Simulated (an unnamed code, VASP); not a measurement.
# SrFe2As2 in two plane-wave programs, part 3 of 3

Aim: how closely do two programs agree when they are given the same cell, functional and k mesh? The cell is taken from a series of VASP runs on this material, whose earlier steps may have relaxed, scaled or displaced it; both programs get it as it stands. Other levels of theory on this material are compared in a session of their own.

VASP 6.6.1 and the unnamed code.

So far. Step 6 (VASP: single point, r2SCAN): The run ends at a pressure of 3.43 GPa, with forces up to 0.0050 eV/Å. Step 8 (unnamed code: single point, PBEsol, spin-orbit coupling): The run ends at a pressure of -5.71 GPa, with forces up to 1.1 eV/Å.

## 9. VASP: single point, PBEsol, spin-orbit coupling

Level of this step: PBEsol, spin-orbit coupling, spin-polarised from an antiferromagnetic start; plane waves and PAW (Sr_sv, As, Fe) (VASP).

The same cell, functional, mesh and smearing now go to VASP, with its own data sets and cutoff.

File INCAR:

```
SYSTEM = SrFe2As2
PREC = Accurate
ENCUT = 400
EDIFF = 1E-06
NELM = 150
ISMEAR = 1
SIGMA = 0.1
LREAL = .FALSE.
ALGO = Normal
GGA = PS
LNONCOLLINEAR = .TRUE.
MAGMOM = 0 0 0 0 0 0 0 0 0 0 0 3 0 0 -3
NBANDS = 48
GGA_COMPAT = .FALSE.
LASPH = .TRUE.
LSORBIT = .TRUE.
LORBMOM = .TRUE.
ISYM = -1
LMAXMIX = 4
LORBIT = 11
LWAVE = .FALSE.
LCHARG = .FALSE.
KPAR = 4
```

File POSCAR:

```
SrFe2As2
1.0
    0.0000000000      2.7891500000      6.1482500000
    2.7587500000      0.0000000000      6.1482500000
    2.7587500000      2.7891500000      0.0000000000
Sr As Fe
1 2 2
Direct
    0.0000000000      0.0000000000      0.0000000000
    0.6388000000      0.6388000000      0.3612000000
    0.3612000000      0.3612000000      0.6388000000
    0.2500000000      0.2500000000      0.2500000000
    0.7500000000      0.7500000000      0.7500000000
```

File KPOINTS:

```
Automatic mesh
0
Gamma
6 6 6
0 0 0
```

Potentials, in the order of the species: Sr_sv, As and Fe (PBE family, release 64).

Command:

```bash
$ mpirun -np 4 vasp_ncl
```

Numbers of over 12 decimals in the logs are rounded to 6 here.

What it wrote:

```text
[banner, memory and clock lines left out]
running    4 mpi-ranks, on    1 nodes
[...]
[... a notice as in an earlier step ...]

 LDA part: xc-table for (Slater+PW92), standard interpolation
 POSCAR, INCAR and KPOINTS ok, starting setup
[...]
entering main loop
       N       E                     dE             d eps       ncg     rms          rms(c)
DAV:   1     0.293402087440E+03    0.29340E+03   -0.12579E+04 20736   0.122E+03
DAV:   2    -0.135580850862E+00   -0.29354E+03   -0.28349E+03 20840   0.355E+02
DAV:   3    -0.338131411148E+02   -0.33678E+02   -0.31949E+02 28520   0.127E+02
DAV:   4    -0.363486596242E+02   -0.25355E+01   -0.25039E+01 34320   0.327E+01
[...]
DAV:  39    -0.327096896691E+02   -0.32033E-07   -0.16701E-05 20000   0.267E-02    0.187E-03
DAV:  40    -0.327096893437E+02    0.32545E-06   -0.15646E-05 19664   0.259E-02    0.133E-03
DAV:  41    -0.327096890796E+02    0.26414E-06   -0.75182E-06 20064   0.184E-02
   1 F= -.32709689E+02 E0= -.32710418E+02  d E =0.218556E-02  mag=    -0.0000    -0.0000    -0.0002
```

From OUTCAR (step 9):

```text
  Total       -2.5588239     -3.2407248     -4.0075867     -0.0002453      0.0003733      0.0002024
  in kB      -43.3296566    -54.8765762    -67.8621757     -0.0041542      0.0063215      0.0034276
  external PRESSURE =     -55.3561362 kB  Pullay stress =       0.0000000 kB

 POSITION                                       TOTAL-FORCE (eV/Angst)
 -----------------------------------------------------------------------------------
      0.00000      0.00000      0.00000         0.000013     -0.000087      0.000121
      2.75875      2.78915      7.85500         0.000066     -0.000053      1.068778
      2.75875      2.78915      4.44150        -0.000071      0.000159     -1.068418
      1.37938      1.39457      3.07412        -0.000061     -0.000135     -0.000080
      4.13813      4.18372      9.22237         0.000053      0.000116     -0.000400
 -----------------------------------------------------------------------------------
    total drift:                               -0.000023      0.000374     -0.000557

  FREE ENERGIE OF THE ION-ELECTRON SYSTEM (eV)
  ---------------------------------------------------
  free  energy   TOTEN  =       -32.7096890796 eV

  energy  without entropy=      -32.7118746417  energy(sigma->0) =      -32.71041760

 magnetization (x)
# of ion       s       p       d       tot
------------------------------------------
    1        0.000   0.000  -0.000   0.000
    2        0.000   0.000  -0.000   0.000
    3        0.000   0.000  -0.000   0.000
    4       -0.000  -0.000  -0.000  -0.000
    5       -0.000  -0.000   0.000   0.000
--------------------------------------------------
tot         -0.000  -0.000  -0.000  -0.000

 magnetization (y)
# of ion       s       p       d       tot
------------------------------------------
    1        0.000   0.000   0.000   0.000
    2       -0.000  -0.000   0.000  -0.000
    3        0.000  -0.000  -0.000  -0.000
    4       -0.000  -0.000   0.000   0.000
    5        0.000   0.000  -0.000  -0.000
--------------------------------------------------
tot         -0.000  -0.000  -0.000  -0.000

 magnetization (z)
# of ion       s       p       d       tot
------------------------------------------
    1       -0.000  -0.000  -0.000  -0.000
    2        0.000  -0.000  -0.000   0.000
    3       -0.000  -0.000   0.000  -0.000
    4        0.021   0.035   1.662   1.718
    5       -0.021  -0.035  -1.662  -1.719
--------------------------------------------------
tot          0.000   0.000  -0.001  -0.000

[... 1 part as in an earlier step ...]

[... 2 further parts left out ...]
[key lines of the parts left out:]
E-fermi :   4.9440
```

The k-mesh is coarse for a metal.

The run ends at a pressure of -5.54 GPa, with forces up to 1.1 eV/Å.

## 10. Comparison

What differs besides the data sets and the points named for the pairs above, as far as they apply: spin-orbit coupling enters by fully relativistic files in the unnamed code and inside the spheres in VASP; non-collinear GGA is multicollinear in the unnamed code and locally collinear in VASP; the data sets hold 72 valence electrons in the unnamed code (fully relativistic PAW (standard-fr) files) and 36 in VASP; the unnamed code makes its cores anew for this functional, VASP keeps those of its PBE data sets. Total energies have different zeros and are not compared.

The two programs side by side:

```
                quantity  unnamed  VASP  difference
          pressure (GPa)   -5.71  -5.54       -0.18
moment on Fe5, size (μB)    1.63   1.72       -0.09
moment on Fe4, size (μB)    1.63   1.72       -0.09
```

Forces (eV/Å; atoms numbered as in POSCAR):

```
atom       unnamed x, y, z          VASP x, y, z
 Sr1   0.000, 0.000, 0.000   0.000, 0.000, 0.000
 As2   0.000, 0.000, 1.079   0.000, 0.000, 1.069
 As3  0.000, 0.000, -1.079  0.000, 0.000, -1.068
 Fe4   0.000, 0.000, 0.000   0.000, 0.000, 0.000
 Fe5   0.000, 0.000, 0.000   0.000, 0.000, 0.000
```

The forces differ by 3.8 meV/Å r.m.s., which is 1.0 % of the r.m.s. force of 0.39 eV/Å (both taken over all components).

## 11. Outcome

* r.m.s. force difference (single point, PBE): 0.46 % of the r.m.s. force
* r.m.s. force difference (single point, r2SCAN): 14 meV/Å
* r.m.s. force difference (single point, PBEsol, spin-orbit coupling): 0.96 % of the r.m.s. force

What this shows: The r.m.s. force difference is 14 meV/Å (single point, r2SCAN), beyond the 12 meV/Å picked in this series as the mark of a large difference. What causes the difference of the single point, r2SCAN pair stays open here. 7 further runs of this series are not shown here. Such differences can come from data sets, numerical settings and the points named under the comparisons, not from the functional's error against experiment.

[Lines on the potential files, build, host, timing and source positions are cut from VASP's logs without a mark.]

[Logs are printed without paths, hosts, clocks, repeated set-up lines and the standing remarks that a program may print on its own settings, such as how far it seeks lower states.]

[Hosts, paths, dates, database ids (printed as entryN), source tags and the programs' standing remarks are cut or masked in the printed files.]
